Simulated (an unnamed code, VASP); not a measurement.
**AgI in two plane-wave programs**

Wanted: the spread between two codes on one cell, functional and k mesh. The cell is taken from a series of VASP runs on this material, whose earlier steps may have relaxed, scaled or displaced it; both programs get it as it stands.

Calculated with the unnamed code; plane waves, with VASP 6.6.1 beside it; relaxation of cell and atoms at LDA and zone-centre phonons at LDA.

### Step 1. The structure

Symmetry: F-43m, No. 216, cubic system. Conventional cell: a = 6.349 Å, b = 6.349 Å, c = 6.349 Å, α = 90.00°, β = 90.00°, γ = 90.00°. Nearest to I lie 4 Ag at 2.75 Å. Nearest to Ag lie 4 I at 2.75 Å. Farther neighbours and most contacts between anions are not listed.

Structure file:

```cif
data_structure
_symmetry_space_group_name_H-M 'P 1'
_symmetry_Int_Tables_number 1
_cell_length_a 4.4892
_cell_length_b 4.4892
_cell_length_c 4.4892
_cell_angle_alpha 60.000
_cell_angle_beta 60.000
_cell_angle_gamma 60.000
_cell_volume 63.97
loop_
_atom_site_label
_atom_site_type_symbol
_atom_site_fract_x
_atom_site_fract_y
_atom_site_fract_z
_atom_site_occupancy
I1 I 0.75000 0.75000 0.75000 1
Ag2 Ag 0.00000 0.00000 0.00000 1
```

### Step 2. VASP: relaxation of cell and atoms, LDA

The relaxed volume is the usual yardstick between codes: its relative difference is about their pressure difference at one cell divided by the bulk modulus.

Lines of VASP's logs that name or quote its potential files are left out.

INCAR

```
SYSTEM = AgI
PREC = Accurate
ENCUT = 500
EDIFF = 1E-07
NELM = 100
ISMEAR = 0
SIGMA = 0.03
LREAL = .FALSE.
ALGO = Normal
GGA = CA
NBANDS = 15
LASPH = .TRUE.
LORBIT = 11
LWAVE = .FALSE.
LCHARG = .FALSE.
KPAR = 4
IBRION = 2
NSW = 50
ISIF = 3
EDIFFG = -0.002
```

POSCAR

```
AgI
1.0
    0.0000000000      3.1743196745      3.1743196745
    3.1743196745      0.0000000000      3.1743196745
    3.1743196745      3.1743196745      0.0000000000
I Ag
1 1
Direct
    0.7500000000      0.7500000000      0.7500000000
    0.0000000000      0.0000000000      0.0000000000
```

KPOINTS

```
Automatic mesh
0
Gamma
6 6 6
0 0 0
```

PAW data sets: I and Ag (LDA family, release 64).

Run with:

```console
mpirun -np 4 vasp_std
```

Numbers of over 12 decimals in the logs are rounded to 6 here.

Log:

```text
[banner, memory and clock lines left out]
running    4 mpi-ranks, on    1 nodes
 distrk:  each k-point on    1 cores,    4 groups
 distr:  one band on    1 cores,    1 groups

 POSCAR found type information on POSCAR I Ag
 POSCAR found :  2 types and       2 ions
 LDA part: xc-table for (Slater(with rela. corr.)+CA(PZ))
 , standard interpolation
 POSCAR, INCAR and KPOINTS ok, starting setup
 FFT: planning ... GRIDC
 FFT: planning ... GRID_SOFT
 FFT: planning ... GRID
 WAVECAR not read
 entering main loop
       N       E                     dE             d eps       ncg     rms          rms(c)
DAV:   1     0.873196112464E+02    0.87320E+02   -0.76102E+03   488   0.981E+02
DAV:   2    -0.309085524981E+01   -0.90410E+02   -0.85525E+02   557   0.203E+02
DAV:   3    -0.619890919805E+01   -0.31081E+01   -0.31013E+01   592   0.391E+01
DAV:   4    -0.624527137611E+01   -0.46362E-01   -0.46360E-01   699   0.456E+00
DAV:   5    -0.624537905034E+01   -0.10767E-03   -0.10767E-03   662   0.216E-01    0.631E+00
DAV:   6    -0.613055464382E+01    0.11482E+00   -0.35883E-01   522   0.843E+00    0.462E+00
DAV:   7    -0.612413160942E+01    0.64230E-02   -0.35764E-02   543   0.131E+00    0.197E+00
DAV:   8    -0.612172155592E+01    0.24101E-02   -0.15732E-03   585   0.321E-01    0.180E-01
DAV:   9    -0.612167831312E+01    0.43243E-04   -0.20245E-04   615   0.187E-01    0.416E-02
DAV:  10    -0.612168383772E+01   -0.55246E-05   -0.10474E-05   585   0.291E-02    0.196E-02
DAV:  11    -0.612168636926E+01   -0.25315E-05   -0.19630E-06   543   0.102E-02    0.277E-03
DAV:  12    -0.612168629533E+01    0.73928E-07   -0.34594E-07   571   0.669E-03
   1 F= -.61216863E+01 E0= -.61216863E+01  d E =-.612169E+01
 curvature:   0.00 expect dE= 0.000E+00 dE for cont linesearch  0.000E+00
 trial: gam= 0.00000 g(F)=  0.310E-48 g(S)=  0.521E-05 ort = 0.000E+00 (trialstep = 0.100E+01)
 search vector abs. value=  0.521E-05
 bond charge predicted
       N       E                     dE             d eps       ncg     rms          rms(c)
DAV:   1    -0.612176003045E+01   -0.73661E-04   -0.11034E-03   494   0.355E-01    0.571E-02
DAV:   2    -0.612169225596E+01    0.67774E-04   -0.19751E-04   487   0.190E-01    0.200E-02
DAV:   3    -0.612168847362E+01    0.37823E-05   -0.81803E-06   543   0.186E-02    0.131E-02
DAV:   4    -0.612168762344E+01    0.85017E-06   -0.22841E-06   551   0.107E-02    0.383E-03
DAV:   5    -0.612168759538E+01    0.28062E-07   -0.20216E-07   518   0.497E-03
   2 F= -.61216876E+01 E0= -.61216876E+01  d E =-.130005E-05
 trial-energy change:   -0.000001  1 .order   -0.000002   -0.000005    0.000002
 step:   0.6661(harm=  0.7567)  dis= 0.00000  next Energy=    -6.121688 (dE=-0.160E-05)
 reached required accuracy - stopping structural energy minimisation
```

Hardware: 4 MPI ranks of AMD EPYC 7R43 (Zen 3), shared host.

Parts of OUTCAR (step 2):

```text
ion  position               nearest neighbor table
   1  0.750  0.750  0.750-   2 2.75   2 2.75   2 2.75   2 2.75
   2  0.000  0.000  0.000-   1 2.75   1 2.75   1 2.75   1 2.75

  LATTYP: Found a face centered cubic cell.
 ALAT       =     6.3486393490

 Subroutine GETGRP returns: Found 24 space group operations
 (whereof 24 operations were pure point group operations)

The static configuration has the point symmetry T_d .

 Found     16 irreducible k-points:

   k-points           NKPTS =     16   k-points in BZ     NKDIM =     16   number of bands    NBANDS=     15

   dimension x,y,z NGX =    36 NGY =   36 NGZ =   36
   dimension x,y,z NGXF=    72 NGYF=   72 NGZF=   72

   ENCUT  =  500.0 eV  36.75 Ry    6.06 a.u.   8.18  8.18  8.18*2*pi/ulx,y,z

   NELECT =      18.0000    total number of electrons

 k-points in reciprocal lattice and weights: Automatic mesh
   0.00000000  0.00000000  0.00000000       0.005
   0.16666667  0.00000000  0.00000000       0.037
   0.33333333  0.00000000  0.00000000       0.037
   0.50000000  0.00000000  0.00000000       0.019
   0.16666667  0.16666667  0.00000000       0.028
   0.33333333  0.16666667  0.00000000       0.111
   0.50000000  0.16666667  0.00000000       0.111
  -0.33333333  0.16666667  0.00000000       0.111
  -0.16666667  0.16666667  0.00000000       0.056
[...]
-0.33333333  0.33333333  0.16666667       0.111
  -0.33333333  0.50000000  0.16666667       0.056

 average (electrostatic) potential at core
       1 -92.9143       2 -74.6130

 E-fermi :   3.9004

 k-point     1 :       0.0000    0.0000    0.0000
  band No.  band energies     occupation
    ...
      5       0.2638      2.00000
      6       0.2638      2.00000
      7       3.7045      2.00000
      8       3.7045      2.00000
      9       3.7045      2.00000
     10       4.7962      0.00000
     11       9.2162      0.00000
     12       9.2162      0.00000
     13       9.2162      0.00000
     14      12.4071      0.00000
    ...

 k-point     2 :       0.1667    0.0000    0.0000
  band No.  band energies     occupation
    ...
      5       0.2569      2.00000
      6       0.2569      2.00000
      7       2.5208      2.00000
      8       3.4862      2.00000
      9       3.4862      2.00000
     10       5.7653      0.00000
     11       8.9714      0.00000
     12       9.5215      0.00000
     13       9.5215      0.00000
     14      12.9202      0.00000
    ...

 k-point     3 :       0.3333    0.0000    0.0000
  band No.  band energies     occupation
    ...
      5       0.2710      2.00000
      6       0.2710      2.00000
      7       1.1065      2.00000
      8       3.0737      2.00000
      9       3.0737      2.00000
     10       6.2429      0.00000
     11       9.7774      0.00000
     12       9.7774      0.00000
     13       9.8627      0.00000
     14      12.5553      0.00000
    ...

  Total       -0.0027283     -0.0027283     -0.0027283      0.0000000     -0.0000000     -0.0000000
  in kB       -0.0682887     -0.0682887     -0.0682887      0.0000000     -0.0000000     -0.0000000
  external PRESSURE =      -0.0682887 kB  Pullay stress =       0.0000000 kB

  energy-cutoff  :      500.00
  volume of cell :       64.01
      direct lattice vectors                 reciprocal lattice vectors
     0.000000000  3.174969404  3.174969404    -0.157481833  0.157481833  0.157481833
     3.174969404  0.000000000  3.174969404     0.157481833 -0.157481833  0.157481833
     3.174969404  3.174969404  0.000000000     0.157481833  0.157481833 -0.157481833

 POSITION                                       TOTAL-FORCE (eV/Angst)
 -----------------------------------------------------------------------------------
      4.76245      4.76245      4.76245        -0.000000     -0.000000     -0.000000
      6.34994      6.34994      6.34994         0.000000      0.000000      0.000000
 -----------------------------------------------------------------------------------
    total drift:                               -0.000000     -0.000000      0.000000

  FREE ENERGIE OF THE ION-ELECTRON SYSTEM (eV)
  ---------------------------------------------------
  free  energy   TOTEN  =        -6.1216875954 eV

  energy  without entropy=       -6.1216875954  energy(sigma->0) =       -6.12168760

 reached required accuracy - stopping structural energy minimisation

 total charge
# of ion       s       p       d       tot
------------------------------------------
    1        1.502   2.757   0.044   4.302
    2        0.339   0.270   9.276   9.884
--------------------------------------------------
tot          1.841   3.026   9.319  14.186

[... 3 further parts left out ...]
```

### Step 3. The unnamed code: relaxation of cell and atoms, LDA

The unnamed code runs on its default PAW (the set named soft_2) files.

The same cell, functional (in two slightly different forms), mesh and smearing now go to the unnamed code, which takes its cutoff from its data sets.

input.yaml

```yaml
crystal:
  lattice:
    - [0.0, 3.1743196745, 3.1743196745]
    - [3.1743196745, 0.0, 3.1743196745]
    - [3.1743196745, 3.1743196745, 0.0]
  atoms:
    - { symbol: I, position: [0.75, 0.75, 0.75] }
    - { symbol: Ag, position: [0.0, 0.0, 0.0] }
hamiltonian:
  xc: lda
  pseudopotentials: { kind: paw }
kpoints:
  mp_grid: { grid: [6, 6, 6] }
scf:
  occupations: { method: gaussian, width: 0.03 }
relax:
  f_tol: 0.01
  max_steps: 60
  cell: { stress_tol: 0.05 }
output:
  forces: true
  stress: true
```

Run with:

```console
dft run input.yaml --threads 4 --pin off --max-ram 9216MiB --backend cpu --events-out ev --progress --plain --runs-dir out
```

Log:

```text
Engine: dft, aarch64-unknown-linux-gnu
Pseudopotentials: kind: paw
Pseudopotential: I, paw, valence charge 17, recommended cutoff 420 eV (normal), I.paw
Pseudopotential: Ag, paw, valence charge 19, recommended cutoff 420 eV (normal), Ag.paw
Functional definition: SPW92
  exchange = slater_x
  correlation = pw_c
Crystal: 2 atoms, lattice volume = 63.971 Å³
Basis set: ecut = 420 eV, 1243 PW (Γ)
Bands: 22, of which v1, the nominal top of the filled ones, is band 18 counted from 1 (17 counted from 0)
Symmetry: 24 space group operations
Space group: F-43m (ITA 216), of the structure as read, at distance tolerance 4.0e-5 Å
k-points: 16 of 216 (time reversal used)
Non-local potential: I, projectors of the file, l = 0: 2, l = 1: 2, l = 2: 2, l = 3: 2
Non-local potential: Ag, projectors of the file, l = 0: 3, l = 1: 2, l = 2: 2, l = 3: 1
PAW form: soft (Blöchl's): semilocal exchange-correlation on the pseudo side does not see the compensation charge
PAW frozen core: I, regenerated for the run's functional, and the local potential with it (the file was generated under x = pbe(κ = 0.804, μ = 0.219515), c = pbe(β = 0.066725))
PAW frozen core: Ag, regenerated for the run's functional, and the local potential with it (the file was generated under x = pbe(κ = 0.804, μ = 0.219515), c = pbe(β = 0.066725))
PAW one-centre angular grid: I, 590 points (default); XC on 64 Gauss nodes
PAW one-centre angular grid: Ag, 590 points (default); XC on 64 Gauss nodes
Initial density: superposition of atomic densities (neutral atoms: chi_scale 0, normalization atom), corrected by the library's trained network
Initial wavefunctions: pseudopotential atomic-orbital guess
Functional: x = slater, c = lda
SCF iter   1: F=—  HF=-14814.315021 eV  |F-HF|=—  |Δ(HF+E_count)|=         —  Δρ=7.35e-3  dr2=2.64e-2  ethr=1.77e-3  ⟨swp⟩=6.7  Hψ=1747  notcnv=0
preconditioner: auto → none  [insulator: Δε(μ)=0.983 eV  Ē_g=9.757 eV  σ=0.030 eV  W_gap=1.00  n_scr=14 (ndim 8)  ℏωp=19.7 eV  f_vac=0.194  D(μ)=0.00/eV (n_scr^D=0)  ε∞_Penn≈5.1]
SCF iter   2: F=—  HF=-14814.308603 eV  |F-HF|=—  |Δ(HF+E_count)|=   6.42e-3  Δρ=3.63e-3  dr2=5.61e-3  ethr=7.32e-5  ⟨swp⟩=2.8  Hψ=832  notcnv=0
SCF iter   3: F=—  HF=-14814.307235 eV  |F-HF|=—  |Δ(HF+E_count)|=   1.37e-3  Δρ=1.63e-3  dr2=7.44e-4  ethr=1.56e-5  ⟨swp⟩=2.0  Hψ=652  notcnv=0
SCF iter   4: F=—  HF=-14814.307133 eV  |F-HF|=—  |Δ(HF+E_count)|=   1.02e-4  Δρ=5.07e-4  dr2=6.99e-5  ethr=2.07e-6  ⟨swp⟩=2.1  Hψ=409  notcnv=0
SCF iter   5: F=—  HF=-14814.307135 eV  |F-HF|=—  |Δ(HF+E_count)|=   1.68e-6  Δρ=5.31e-5  dr2=1.32e-6  ethr=1.94e-7  ⟨swp⟩=2.0  Hψ=532  notcnv=0
SCF iter   6: F=—  HF=-14814.307135 eV  |F-HF|=—  |Δ(HF+E_count)|=   1.18e-7  Δρ=1.43e-5  dr2=1.13e-7  ethr=3.66e-9  ⟨swp⟩=2.0  Hψ=479  notcnv=0
SCF iter   7: F=-14814.307135 eV  HF=-14814.307135 eV  |F-HF|=1.03e-8  |Δ(HF+E_count)|=   2.71e-8  Δρ=4.44e-6  dr2=1.25e-8  ethr=2.78e-10  ⟨swp⟩=4.3  Hψ=1142  notcnv=0
SCF 1 converged in 7 iterations: F = -14814.307135 eV  dr2 = 1.25e-8
  greatest PAW one-centre occupation: 1.002 electrons in one spin orbital (limit 2), on the Ag atom at site 1 (counted from 0), in its partial waves of l = 0
relax step   1: F+E_penalty+E_count = -14814.30713495 eV  Δ(F+E_penalty+E_count) = +0.000e0 eV  max|allowed force component| = 5.089e-17 eV/Å  Δτ_max = 0.0000 Å  P = +0.004 GPa  Ω = 63.971 Å³  (7 SCF iters, dr2 threshold 1.00e-7 eV, accepted)
Initial density: handed on by an earlier stage of this run
Initial wavefunctions: pseudopotential atomic-orbital guess (no wavefunctions were taken with the density)
iter 1 solved again at ethr=4.18e-7 eV; its pass at ethr=3.10e-3 eV (dr2=1.50e-4 eV) is discarded
SCF iter   1: F=—  HF=-14814.307125 eV  |F-HF|=—  |Δ(HF+E_count)|=         —  Δρ=3.72e-6  dr2=8.78e-9  ethr=4.18e-7  ⟨swp⟩=3.2  Hψ=2635  notcnv=0
eigensolver tolerance schedule: the retry pair's looser diagonalisation over-reported the residual by 17124.04 of it (diagonalisation noise at an unbounded share of the residual, at the tolerance the schedule requests for it); recorded, not acted on — ethr = c·dr2/N_el stays at c = 1.0e-1
preconditioner: auto → none  [insulator: Δε(μ)=1.057 eV  Ē_g=9.829 eV  σ=0.030 eV  W_gap=1.00  n_scr=14 (ndim 8)  ℏωp=19.7 eV  f_vac=0.189  D(μ)=0.00/eV (n_scr^D=0)  ε∞_Penn≈5.0]
SCF iter   2: F=—  HF=-14814.307135 eV  |F-HF|=—  |Δ(HF+E_count)|=   1.03e-5  Δρ=1.58e-6  dr2=1.03e-9  ethr=2.44e-11  ⟨swp⟩=3.0  Hψ=769  notcnv=0
SCF iter   3: F=—  HF=-14814.307135 eV  |F-HF|=—  |Δ(HF+E_count)|=  2.33e-10  Δρ=7.93e-7  dr2=2.27e-10  ethr=2.86e-12  ⟨swp⟩=2.0  Hψ=478  notcnv=0
SCF iter   4: F=—  HF=-14814.307135 eV  |F-HF|=—  |Δ(HF+E_count)|=  3.27e-11  Δρ=2.74e-7  dr2=2.59e-11  ethr=1.00e-12  ⟨swp⟩=2.0  Hψ=454  notcnv=0
SCF iter   5: F=-14814.307135 eV  HF=-14814.307135 eV  |F-HF|=1.82e-12  |Δ(HF+E_count)|=  1.09e-11  Δρ=1.13e-7  dr2=4.49e-12  ethr=1.00e-12  ⟨swp⟩=5.8  Hψ=1448  notcnv=0
SCF 2 converged in 5 iterations: F = -14814.307135 eV  dr2 = 4.49e-12
relax step   2: F+E_penalty+E_count = -14814.30713496 eV  Δ(F+E_penalty+E_count) = -6.525e-9 eV  max|allowed force component| = 4.395e-17 eV/Å  Δτ_max = 0.0000 Å  P = +0.005 GPa  Ω = 63.971 Å³  stress off target by 4.62e-3 GPa  SCF on the basis re-selected at this cell (its energy is not comparable with the rows above)  (5 SCF iters)
basis re-selected at this cell: Δ(F+E_penalty+E_count) = -6.525e-9 eV, ΔP = +0.000 GPa vs the last step (what re-selecting the basis moved, of the pressure what is left beyond the Pulay correction that the steps carried, after the strain that the cell walked since its last selection, with what the two solves' SCF thresholds leave and, on support functions, any second-order correction that the steps lacked; it is no m [...]
SCF converged after 5 iterations
Free energy (F): -14814.307135 eV
Harris-Foulkes:  -14814.307135 eV  (|F-HF|=1.82e-12)
Internal energy: -14814.307135 eV  (E = F + TS)
E sigma→0 (E₀):  -14814.307135 eV
Fermi energy:    8.063143 eV
--- Per-component energies (eV) ---
  E_band       = -763.502845
  E_kinetic    = 718.903142
  E_local      = -5368.991927  (includes V_loc(G=0)·N_el)
  E_nonlocal   = 3.286138
  E_hartree    = 2541.152030
  E_xc         = -310.114367
  E_vxc        = -362.177913  (∫ρ·V_xc dr)
  E_paw        = -8432.820637  (= ΣΔE_a)
  E_vpaw       = -836.826610  (= ΣTr[D̂ρ^β])
  E_aug_tail   = 0.000339  (compensation charges beyond the density's cutoff)
  E_ewald      = -3967.227875
  E_core_change = 1.506023  (= ΣΔE_core)
  E_smearing   = -0.000000  (= −TS)
  E_closure    = 0.000000  (closes the sum)
  Σ components = -14814.307135   (vs F -14814.307135, Δ=0.00e0)
--- Forces (eV/Å), atoms counted from 1 ---
  atom   1  I      0.00000000    -0.00000000    -0.00000000
  atom   2  Ag    -0.00000000    -0.00000000    -0.00000000
  max |Σ_I F_I| component: 1.39e-17 eV/Å
--- Stress (GPa, compression-positive) ---
        0.004617       0.000000      -0.000000
       -0.000000       0.004617       0.000000
       -0.000000       0.000000       0.004617
  P = ⅓ Tr σ = 0.0046 GPa (0.046 kbar)
--- Relaxed structure (1 steps of the walk, 1 accepted, 1 SCFs on fresh bases) ---
  F+E_penalty+E_count = -14814.30713496 eV   max|allowed force component| = 4.395e-17 eV/Å   (the final SCF, on the basis selected at the relaxed cell)
  cell:  # Å, volume = 63.9708 Å³
    - [0.0, 3.1743196745, 3.1743196745]
    - [3.1743196745, 0.0, 3.1743196745]
    - [3.1743196745, 3.1743196745, 0.0]
  atoms:
    - { symbol: I, position: [0.75, 0.75, 0.75] }
    - { symbol: Ag, position: [0.0, 0.0, 0.0] }
```

Elapsed: 1.4 s, on 4 threads of Arm Neoverse V1, shared host; peak memory 0.34 GiB; 4.4 s of CPU time.

### Step 4. Side by side

Known differences besides the potentials themselves: the two LDA forms differ slightly; both relaxations stop at a tolerance, which leaves soft axes loose, and VASP keeps its plane-wave basis; the data sets hold 36 valence electrons in the unnamed code (default PAW (the set named soft_2) files) and 18 in VASP; the cutoff is 420 eV in the unnamed code and 500 eV in VASP; VASP's log shows a relativistic correction to its local exchange, the unnamed code's none; the unnamed code adds a Pulay correction to the stress that steers its cell, VASP none. Total energies have different zeros and are not compared.

Both answers:

```
                                         quantity  unnamed  VASP  difference
                                      volume (Å³)   63.97  64.01     -0.06 %
edge a after relaxation, in the typed setting (Å)   4.489  4.490     -0.02 %
```

The walks stopped with 0.00 GPa left in the unnamed code and -0.01 GPa in VASP; each walk ends within a tolerance, so the volume difference is uncertain by about these residues over the bulk modulus, most in soft cells.

(Continued in part 2 of 2.)

[Lines on the potential files, build, host, timing and source positions are cut from VASP's logs without a mark.]

[Logs are printed without paths, hosts, clocks, repeated set-up lines and the standing remarks that a program may print on its own settings, such as how far it seeks lower states.]

[Hosts, paths, dates, database ids (printed as entryN), source tags and the programs' standing remarks are cut or masked in the printed files.]
